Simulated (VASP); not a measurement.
# Y8Rh7 (a cell with a defect): single point with PBEsol

Y8Rh7 (a cell with a defect):

```
Y Rh
1.0
     6.84169    0.00000    0.00000
     0.00000    6.84169    0.00000
     0.00000    0.00000    6.84169
Y Rh
8 7
Direct
  0.24329 0.25641 0.25681
  0.24848 0.25122 0.75361
  0.24934 0.74907 0.23901
  0.25058 0.75032 0.73589
  0.75063 0.25037 0.23901
  0.74939 0.24913 0.73589
  0.75669 0.74302 0.25683
  0.75148 0.74823 0.75363
  0.99998 0.99972 0.99509
  0.99998 0.99971 0.50580
  0.99999 0.49971 0.99060
  0.99998 0.49972 0.51162
  0.49998 0.99972 0.44272
  0.49998 0.49973 0.99509
  0.49999 0.49972 0.50580
```

| Property | Result |
| --- | --- |
| Program | VASP 6.6.1 |
| Task | single point |
| Functional | PBEsol |
| Potentials or basis | VASP PAW PBE potentials, release 64 (Y_sv, Rh_pv) |
| Cutoff | 520 eV |
| k mesh | 2 × 2 × 2 |
| Occupations | fermi-dirac, width 0.05 eV |
| Spin | no spin polarisation |
| Dipole correction | no |
| Further INCAR settings | LREAL = Auto; ALGO = Normal; EDIFF = 1e-06; NBANDS = 110 |

| Quantity | Value |
| --- | --- |
| Pressure | -1.8 GPa |
| Largest force | 1.040 eV/Å |
| Band gap on the k mesh | none (metal or under the smearing width) |

Forces in eV/Å, atoms in the order of the input:
```
Y    0.038 -0.039 -0.037
Y    0.007 -0.007 -0.115
Y    0.097  0.097 -0.047
Y   -0.020 -0.020 -0.087
Y   -0.097 -0.097 -0.046
Y    0.020  0.020 -0.087
Y   -0.038  0.038 -0.038
Y   -0.007  0.007 -0.115
Rh   0.000  0.000 -0.028
Rh   0.000  0.001 -0.113
Rh   0.000 -0.001  0.020
Rh   0.000  0.001 -0.206
Rh   0.000  0.000  1.040
Rh   0.000  0.000 -0.028
Rh   0.000  0.001 -0.113
```

Stress tensor (GPa, compression positive):
```
-1.43 -0.10  0.00
-0.10 -1.43  0.00
 0.00  0.00 -2.60
```

Levels at points of the mesh, in eV from the Fermi level:
```tsv
k point	band 94	band 95	band 96	band 97	band 98	band 99
(0.00, 0.00, 0.00)	-0.59	-0.59	-0.05	0.01	0.19	0.35
(0.50, 0.00, 0.00)	-0.18	-0.08	-0.07	0.10	0.13	0.23
(0.00, 0.50, 0.00)	-0.18	-0.08	-0.07	0.10	0.13	0.23
(0.00, 0.00, 0.50)	-0.16	-0.15	-0.13	0.01	0.09	0.15
(0.50, 0.50, 0.00)	-0.29	-0.28	-0.20	-0.04	0.09	0.11
(0.00, 0.50, 0.50)	-0.27	-0.19	-0.14	-0.04	-0.02	0.06
(0.50, 0.00, 0.50)	-0.27	-0.19	-0.14	-0.04	-0.02	0.06
(0.50, 0.50, 0.50)	-1.86	-1.82	-1.36	0.83	0.89	1.93
```

Wall time 10 min on 1 thread of Intel(R) Xeon(R) 6975P-C (Granite Rapids), with other jobs on the host, peak memory 0.5 GiB.

Caveat: the k mesh is coarse (spacing up to 0.46 Å⁻¹), so the values aren't converged; the PAW data sets were made with another functional, which shifts forces and pressure a little.
